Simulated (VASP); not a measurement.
# MgNiGe: structure and properties in VASP, part 2 of 2

What structure and properties does PBEsol give MgNiGe, and how near are they to the measured ones? The start is a cell from a database of measured crystal structures.

VASP 6.6.1; PBEsol, spin-polarised from a ferromagnetic start; plane waves and PAW (Mg, Ni, Ge_d).

So far. Step 4 (Density, ELF and potential (PBEsol)): In this run the pressure is 0.15 GPa, small enough to go on. Step 5 (Bands along the symmetry lines (PBEsol)): There is no gap at this level. The relaxed cell has a, b, c = 6.410, 4.042, 6.855 Å (conventional setting).

## 6. Density of states (PBEsol) (continued)

The density of states has structure finer than the step of the table below, so its rows give means over 0.5 eV, whole bins alone (the curve runs from -12.0 to 1.91 eV). Peaks (eV: height): total -3.37: 16.9, -2.40: 22.9, -2.05: 30.6, -1.70: 27.8; Ni d -2.66: 9.69, -2.40: 18.4, -2.05: 26.6, -1.70: 22.7; Ge p -5.47: 1.31, -3.37: 2.66, -3.10: 2.24, -2.75: 1.66; Ni p -3.37: 0.538, -3.10: 0.467, -1.70: 0.519, -0.99: 0.536; Ni s -10.48: 0.283, -5.47: 0.785, -4.33: 0.297, -2.13: 0.354.

States under -12.0 eV and over 1.9 eV are left out; both spin channels agree and are summed. Density of states against energy, zero at the Fermi level; means over each step; 7 of 8 lines; values in states/eV/cell:

```tsv
energy (eV)	total	Ni d	Ge p	Ni p	Ni s	Mg p	Ge s
-11.5	0.352	3.7e-4	0.00125	0.00213	0.0518	5.5e-4	0.141
-11.0	1.24	0.00515	0.00900	0.0167	0.169	0.00524	0.510
-10.5	2.10	0.0189	0.0225	0.0473	0.263	0.0152	0.911
-10.0	2.35	0.0402	0.0264	0.0790	0.237	0.0225	1.09
-9.5	3.50	0.109	0.0292	0.159	0.199	0.0345	1.75
-9.0	5.67	0.272	0.0250	0.333	0.113	0.0439	3.11
-8.5	0.768	0.0436	0.00338	0.0506	0.00616	0.00370	0.439
-8.0	0	0	0	0	0	0	0
-7.5	0	0	0	0	0	0	0
-7.0	0	0	0	0	0	0	0
-6.5	0.00519	3.1e-4	9.4e-4	1.5e-4	7.4e-4	5.0e-5	1.1e-4
-6.0	1.66	0.111	0.307	0.0608	0.218	0.0174	0.0367
-5.5	5.79	0.574	1.08	0.240	0.624	0.0708	0.169
-5.0	4.66	0.768	0.850	0.178	0.390	0.0662	0.198
-4.5	4.02	0.987	0.724	0.165	0.220	0.0586	0.159
-4.0	5.53	1.63	1.00	0.241	0.233	0.118	0.0848
-3.5	10.1	4.89	1.63	0.351	0.160	0.156	0.0403
-3.0	11.4	6.81	1.56	0.341	0.114	0.107	0.0203
-2.5	15.9	12.1	0.937	0.221	0.0853	0.0999	0.0152
-2.0	24.1	20.6	0.331	0.192	0.252	0.0970	0.0438
-1.5	14.1	10.6	0.462	0.412	0.186	0.118	0.0824
-1.0	7.27	4.24	0.568	0.435	0.147	0.0902	0.0944
-0.5	5.06	2.52	0.539	0.364	0.0941	0.0753	0.0913
0.0	4.88	2.17	0.681	0.306	0.0897	0.0700	0.101
0.5	4.36	1.57	0.777	0.315	0.0684	0.0633	0.0961
1.0	4.18	1.33	0.848	0.277	0.0614	0.0594	0.111
1.5	3.11	0.889	0.667	0.182	0.0547	0.0459	0.0794
```

The finer mesh and the other smearing move the Fermi level by -0.01 eV from the 4×7×4 run, a small shift, which tests the Fermi level alone. Of the states within 0.3 eV of the Fermi level, the largest shares in the PAW spheres are Ni d 45 %, Ge p 14 % and Ni p 6 %. The rest lies in smaller channels or between the spheres.

## 7. Electric field gradients (PBEsol)

Field gradients probe how far the charge around each nucleus departs from cubic symmetry; LASPH keeps the non-spherical terms inside the spheres.

INCAR reads:

```
SYSTEM = MgNiGe
PREC = Accurate
ENCUT = 410
EDIFF = 1E-07
NELM = 100
ISMEAR = 1
SIGMA = 0.2
LREAL = .FALSE.
ALGO = Normal
GGA = PS
NBANDS = 73
ISPIN = 2
MAGMOM = 0 0 0 0 1 1 1 1 0 0 0 0
LASPH = .TRUE.
LMAXMIX = 4
LORBIT = 11
LWAVE = .FALSE.
LCHARG = .FALSE.
KPAR = 8
LEFG = .TRUE.
```

POSCAR reads:

```
MgNiGe
1.0
    6.4101515334      0.0000000000      0.0000000000
    0.0000000000      4.0424247051      0.0000000000
    0.0000000000      0.0000000000      6.8550232309
Mg Ni Ge
4 4 4
Direct
    0.0031147935      0.2500000000      0.6876048186
    0.4968852065      0.7500000000      0.1876048186
    0.5031147935      0.2500000000      0.8123951814
    0.9968852065      0.7500000000      0.3123951814
    0.3444857054      0.2500000000      0.4446750486
    0.1555142946      0.7500000000      0.9446750486
    0.8444857054      0.2500000000      0.0553249514
    0.6555142946      0.7500000000      0.5553249514
    0.2088010428      0.2500000000      0.1180944017
    0.2911989572      0.7500000000      0.6180944017
    0.7088010428      0.2500000000      0.3819055983
    0.7911989572      0.7500000000      0.8819055983
```

KPOINTS reads:

```
Automatic mesh
0
Gamma
4 7 4
0 0 0
```

The projector-augmented-wave data sets are Mg, Ni and Ge_d (PBE family, release 64).

The run is started by

```console
mpirun -np 8 vasp_std
```

Run time: 2 min. Hardware: 8 MPI ranks of Intel Xeon Platinum 8259CL at 2.50GHz (Skylake/Cascade Lake), shared host; peak memory 4.8 GiB; 16 min of CPU time.

Numbers from this step:

- SCF cycles: 18
- bands: 73
- irreducible k-points: 36
- free energy (TOTEN): -56.0928 eV
- Fermi energy: 6.795 eV
- pressure: -0.02050 GPa

Electric field gradients, by row:

```tsv
atom	Vxx (V/Å²)	Vyy (V/Å²)	Vzz (V/Å²)	asymmetry
Mg1	6.109	2.388	-8.497	0.438
Mg2	6.109	2.388	-8.497	0.438
Mg3	6.109	2.388	-8.497	0.438
Mg4	6.109	2.388	-8.497	0.438
Ni5	-27.21	-2.547	29.76	0.829
Ni6	-27.21	-2.547	29.76	0.829
Ni7	-27.21	-2.547	29.76	0.829
Ni8	-27.21	-2.547	29.76	0.829
Ge9	-37.42	-26.66	64.07	0.168
Ge10	-37.42	-26.66	64.07	0.168
Ge11	-37.42	-26.66	64.07	0.168
Ge12	-37.42	-26.66	64.07	0.168
```

The largest gradient, 64.07 V/Å², sits on Ge9 and like sites; times the quadrupole moment of a nucleus that has one, it gives the coupling that NMR and NQR see.

## 8. Outcome

- relaxed volume: 14.80 Å³/atom
- relaxed conventional cell a, b, c: 6.410, 4.042, 6.855 Å
- space group after relaxing, within 0.02 Å: Pnma (No. 62)
- moment of the cell (6×10×6 mesh): 0 μB
- band gap: none, a metal
- DOS at the Fermi level: 4.86 states/eV/cell
- largest field gradient Vzz: 64.07 V/Å² on Ge9

What this shows: With PBEsol, MgNiGe relaxes to 14.80 Å³/atom in space group Pnma, comes out as a metal and loses the moments it was started with. Against the listed cell the volume lies -2.9 % (a -1.0 %, b -0.7 %, c -1.3 %). Bands along the symmetry lines (PBEsol): Of the bands kept, 6 cross the Fermi level on this path. Spin-orbit coupling is left out; it would split some degenerate bands. The k-sampling is coarse for a metal, so the Fermi level, moments, pressures and the shape of the cell carry errors. Only the typed magnetic starts were tried, so the magnetic ground state may differ and with it the other results. No search among competing phases was made, and a listed structure need not be the one stable at ambient conditions. All values are for a static lattice at zero temperature.

Computed beside measured:

```
              quantity  measured          PBEsol
lattice constant a (Å)    6.4742  6.410 (-1.0 %)
lattice constant b (Å)    4.0716  4.042 (-0.7 %)
lattice constant c (Å)    6.9426  6.855 (-1.3 %)
```

Measured values from arxiv:1210.7613 (2012).

How well it matches: The lattice constant a is off by -1.0 %. The lattice constant b is off by -0.7 %. The lattice constant c is off by -1.3 %. The magnetic state of these runs (no moments) need not be that of the sample, so the match is not graded. For lattice constants the calculation has a static lattice, without zero-point motion or thermal expansion (measured at up to 300 K).

[Lines on the potential files, build, host, timing and source positions are cut from VASP's logs without a mark.]

[Logs are printed without paths, hosts, clocks, repeated set-up lines and the standing remarks that a program may print on its own settings, such as how far it seeks lower states.]

[Hosts, paths, dates, database ids (printed as entryN), source tags and the programs' standing remarks are cut or masked in the printed files.]

[A measured line is paired with the nearest computed mode of its activity, which favours agreement.]

[In band tables of VASP the shares of atoms and orbitals are scaled to a sum of 1 inside the atoms' spheres.]
